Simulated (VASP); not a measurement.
# CdS: relaxation of the cell

CdS, F-43m (no. 216), 2 atoms in the cell. PBEsol; PAW potentials Cd, S (PBE set).

## Input

INCAR.step1:
```
  ALGO = Normal
  EDIFF = 1E-8
  EDIFFG = -0.005
  ENCUT = 500
  GGA = PS
  IBRION = 2
  ISIF = 3
  ISMEAR = 0
  KPAR = 2
  LASPH = True
  LCHARG = False
  LREAL = False
  LWAVE = False
  NELM = 120
  NSW = 60
  PREC = Accurate
  SIGMA = 0.02
```

INCAR.step2, as INCAR.step1 but for:
```
- EDIFFG = -0.005
- IBRION = 2
+ EDIFFG = -0.001
+ IBRION = 1
```

KPOINTS:
```
k-points
0
Gamma
  9 9 9
```

POSCAR.step1:
```
CdS
1.0
    0.0000000000      2.9165000000      2.9165000000
    2.9165000000      0.0000000000      2.9165000000
    2.9165000000      2.9165000000      0.0000000000
Cd S
1 1
Direct
    0.0000000000      0.0000000000      0.0000000000
    0.7500000000      0.7500000000      0.7500000000
```

Commands (each step's output is kept before the next begins):
```
cat potpaw_PBE.64/Cd/POTCAR potpaw_PBE.64/S/POTCAR > POTCAR
cp INCAR.step1 INCAR
cp POSCAR.step1 POSCAR
mpirun -np 2 vasp_std > vasp.out
cp CONTCAR POSCAR
cp INCAR.step2 INCAR
mpirun -np 2 vasp_std > vasp.out
```

## Result

- Volume (A^3): 49.709
- Pressure left (GPa): 0.00
- Ionic steps: 4
- SCF steps in all: 46

Ionic steps:

| Step | Energy (eV) | Volume (A^3/atom) | Pressure (GPa) | SCF steps |
|---|---|---|---|---|
| 1 | -6.81367 | 24.8077 | 0.12 | 16 |
| 2 | -6.81370 | 24.8732 | -0.05 | 7 |
| 3 | -6.81370 | 24.8543 | 0.00 | 7 |
| 4 | -6.81372 | 24.8543 | 0.00 | 16 |

The volume after each pass is 24.8543, 24.8543 A^3/atom.

VASP 6.6.1 took 30 s on 2 cores (Intel Xeon 6975P-C (Granite Rapids)), a shared host.
